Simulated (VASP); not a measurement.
# Mg5Te2O12 (a cell with a defect) in VASP: a series of runs, part 2 of 2

VASP 6.6.1. The steps go on from the part before.

## 4. Single point, PBE

File INCAR:

```
SYSTEM = Mg5Te2O12
ALGO     = Normal         ! electronic algorithm
EDIFF    = 1E-6           ! SCF threshold, eV
ENCUT    = 520            ! plane-wave cutoff, eV
GGA      = PE             ! functional
ISIF     = 2              ! what is computed and relaxed
ISMEAR   = -1             ! smearing method
LASPH    = .TRUE.         ! aspherical terms in the spheres
LCHARG   = .TRUE.         ! write CHGCAR
LELF     = .TRUE.         ! ELF
LREAL    = Auto         
LVHAR    = .TRUE.       
LWAVE    = .FALSE.        ! write WAVECAR
NBANDS   = 62             ! bands
NELECT   = 96.0         
NELM     = 60             ! most SCF steps
PREC     = Accurate       ! precision mode
SIGMA    = 0.05           ! smearing width, eV
```

File KPOINTS:

```
k-points
0
G
  2 2 2
  0 0 0
```

File POSCAR:

```
Mg5Te2O12
1.0
    4.2944520000      2.4794030000      3.4410370000
   -4.2944520000      2.4794030000      3.4410370000
    0.0000000000     -4.9588070000      3.4410370000
Mg Te O
5 2 12
Direct
    0.2647571227      0.5635379683      0.0669873486
    0.5336137594      0.0697594656      0.2520375131
    0.9246180882      0.7481811411      0.4382794949
    0.7611917952      0.4585454972      0.9242384916
    0.0735021821      0.2309145831      0.5098145261
   -0.0133326194      0.0074616519     -0.0149948354
    0.5190937708      0.4984857864      0.5125405782
    0.4494417158      0.6063418278      0.7859577687
    0.8140739268      0.4495105320      0.6069272504
    0.5935117881      0.7819642379      0.4263645238
    0.5776548442      0.4231531755      0.1958951834
    0.2131214034      0.5206810176      0.4177399774
    0.4356046368      0.1960397284      0.5185321659
    0.9079378372      0.0519729784      0.2954956214
    0.2772507144      0.9373815064      0.0825930052
    0.9335349848      0.7170463618      0.0810187496
    0.6909209790      0.1040707825      0.9164109348
    0.0284504839      0.9280763268      0.6955333095
    0.0838985467      0.3019240363      0.9329077881
```

Run with:

```bash
cat potpaw_PBE.64/Mg/POTCAR potpaw_PBE.64/Te/POTCAR potpaw_PBE.64/O/POTCAR > POTCAR
mpirun -np 1 vasp_std > vasp.out
```

It took 4.4 min on 1 thread of AMD EPYC 7R13 (Zen 3), shared host; peak memory 0.32 GiB.

The run converged. Its results:

* Free energy: -99.3801 eV
* Largest force: 3.617 eV/Å
* Band gap on the k mesh: 2.80 eV, indirect (least direct gap 2.95 eV)

Forces in eV/Å, atoms in the order of the input:
```
Mg  -0.172  0.400  0.266
Mg   1.249  1.502 -0.830
Mg   0.406  0.437  0.250
Mg   0.230 -1.255  0.600
Mg   0.335 -0.906  0.863
Te  -1.115 -0.896  1.079
Te  -1.101  1.368 -3.162
O    0.596 -2.439  1.356
O    0.914  1.285  0.569
O   -0.392  1.128  0.792
O   -0.290 -0.428 -0.529
O   -2.176  0.695 -1.233
O   -0.502 -1.780  0.018
O   -1.167  0.046  1.259
O    1.011 -0.239  0.659
O    1.850 -1.230 -2.726
O    0.641 -0.635  0.728
O    0.668  2.115 -1.144
O   -0.983  0.831  1.187
```

Levels at points of the mesh, in eV from the valence-band top:
```
           k point  band 46  band 47  band 48  band 49  band 50  band 51
(0.00, 0.00, 0.00)    -0.54    -0.39    -0.15     2.80     4.63     6.52
(0.50, 0.00, 0.00)    -0.46    -0.22    -0.09     4.09     4.18     6.38
(0.00, 0.50, 0.00)    -0.57    -0.53    -0.14     4.05     4.28     6.36
(0.00, 0.00, 0.50)    -0.68    -0.49    -0.04     4.02     4.35     6.43
(0.50, 0.50, 0.00)    -0.63    -0.20    -0.11     4.25     4.57     6.38
(0.50, 0.00, 0.50)    -0.55    -0.28     0.00     4.29     4.56     6.58
(0.00, 0.50, 0.50)    -0.56    -0.54    -0.02     4.24     4.69     6.48
(0.50, 0.50, 0.50)    -0.55    -0.17    -0.10     4.35     4.70     6.58
```

Caveat: the k mesh is coarse (spacing up to 0.52 Å⁻¹), so the values aren't converged; the cell carries a net charge on a neutralising background, which shifts energy and pressure; the cell is charged against a uniform background, so pressure and absolute levels hang on convention; spin-orbit coupling is left out, which moves the levels of the heavy elements. Expect the measured gap to be larger: semilocal functionals such as PBE lack the derivative discontinuity.

## 5. Molecular dynamics, PBE

File INCAR:

```
ALGO     = Fast           # electronic algorithm
EDIFF    = 1E-5           # SCF threshold, eV
ENCUT    = 520            # plane-wave cutoff, eV
GGA      = PE             # functional
IBRION   = 0              # ionic algorithm
ISIF     = 2              # what is computed and relaxed
ISMEAR   = -1             # smearing method
ISYM     = 0            
LASPH    = True           # aspherical terms in the spheres
LCHARG   = True           # write CHGCAR
LREAL    = Auto         
LWAVE    = False          # write WAVECAR
MDALGO   = 2            
NELECT   = 96.0         
NELM     = 100            # most SCF steps
NELMIN   = 4            
NSW      = 40             # ionic steps
POTIM    = 1.5            # step
PREC     = Accurate       # precision mode
RANDOM_SEED= 999521 0 0   
SIGMA    = 0.05           # smearing width, eV
SMASS    = 0            
TEBEG    = 1170.0       
TEEND    = 1170.0
```

File KPOINTS:

```
k-points
0
Gamma
  2 2 2
```

File POSCAR:

```
Mg5Te2O12
1.0
    4.2944520000      2.4794030000      3.4410370000
   -4.2944520000      2.4794030000      3.4410370000
    0.0000000000     -4.9588070000      3.4410370000
Mg Te O
5 2 12
Direct
    0.2689682900      0.5791188500      0.0426272800
    0.5519896200      0.0890698400      0.2251139200
    0.9267881400      0.7219781900      0.4448781400
    0.7573933100      0.4298955000      0.9162551000
    0.1045168800      0.2213682600      0.5712265200
    0.0106549900     -0.0001631900      0.0127504100
    0.4841978800      0.5155273100      0.4894705900
    0.4149113600      0.5847824900      0.7850088700
    0.7917938900      0.4622092200      0.5653637400
    0.5871264600      0.8067491000      0.4152768700
    0.5445926100      0.4195298200      0.1748275700
    0.1962600800      0.5433264900      0.3702031900
    0.4229274100      0.2178417400      0.5355436200
    0.9506843500      0.0265228800      0.3324726400
    0.3046760100      0.9018480900      0.1317613100
    0.9310095800      0.6907861100      0.0483094100
    0.7079193300      0.1061426000      0.9224250800
    0.0519993100      0.9280934900      0.7015737300
    0.1096231200      0.3000104300      0.9220559900
```

Run with:

```bash
cat potpaw_PBE.64/Mg/POTCAR potpaw_PBE.64/Te/POTCAR potpaw_PBE.64/O/POTCAR > POTCAR
mpirun -np 1 vasp_std > vasp.out
```

It took 27 min on 1 thread of Intel Xeon Platinum 8488C (Sapphire Rapids), shared host; peak memory 0.48 GiB.

The path:
```tsv
step	potential energy change (eV)	largest force (eV/Å)	pressure (GPa)	volume (Å³)	temperature (K)
1	0.0000	2.7805	20.14	219.83	1158
2	0.1306	3.1653	20.03	219.83	1114
3	0.2699	3.4929	20.03	219.83	1056
4	0.4084	3.7468	20.15	219.83	1001
5	0.5381	3.9139	20.31	219.83	952
6	0.6520	3.9882	20.55	219.83	914
7	0.7446	3.9665	20.86	219.83	890
8	0.8120	3.8491	21.22	219.83	881
9	0.8526	3.8216	21.63	219.83	889
10	0.8680	4.3622	22.08	219.83	913
11	0.8620	4.8826	22.53	219.83	953
12	0.8397	5.3440	22.99	219.83	1005
13	0.8053	5.6928	23.42	219.83	1070
14	0.7619	5.8422	23.84	219.83	1143
15	0.7139	5.7022	24.17	219.83	1223
16	0.6700	5.2234	24.41	219.83	1303
17	0.6447	4.5166	24.62	219.83	1375
18	0.6561	4.9953	24.73	219.83	1428
19	0.7167	5.3730	24.82	219.83	1454
20	0.8266	5.6074	24.84	219.83	1451
21	0.9657	5.7613	24.74	219.83	1427
22	1.0987	6.7489	24.51	219.83	1397
23	1.1900	7.1737	24.09	219.83	1377
24	1.2216	7.1201	23.48	219.83	1375
25	1.2041	6.5891	22.69	219.83	1388
26	1.1698	5.6169	21.83	219.83	1401
27	1.1555	4.4512	21.03	219.83	1399
28	1.1833	3.5632	20.37	219.83	1373
29	1.2548	3.7068	19.90	219.83	1323
30	1.3550	3.7118	19.62	219.83	1257
31	1.4595	3.7327	19.48	219.83	1189
32	1.5423	3.7988	19.46	219.83	1130
33	1.5826	3.8180	19.55	219.83	1091
34	1.5673	3.7905	19.67	219.83	1078
35	1.4930	3.7158	19.82	219.83	1092
36	1.3660	3.5987	19.97	219.83	1129
37	1.2016	3.5148	20.15	219.83	1183
38	1.0207	3.9318	20.37	219.83	1242
39	0.8465	4.6481	20.63	219.83	1296
40	0.6997	5.2601	20.98	219.83	1333
```

Caveat: the k mesh is coarse (spacing up to 0.52 Å⁻¹), so the values aren't converged; the cell carries a net charge on a neutralising background, which shifts energy and pressure; the cell is charged against a uniform background, so pressure and absolute levels hang on convention.
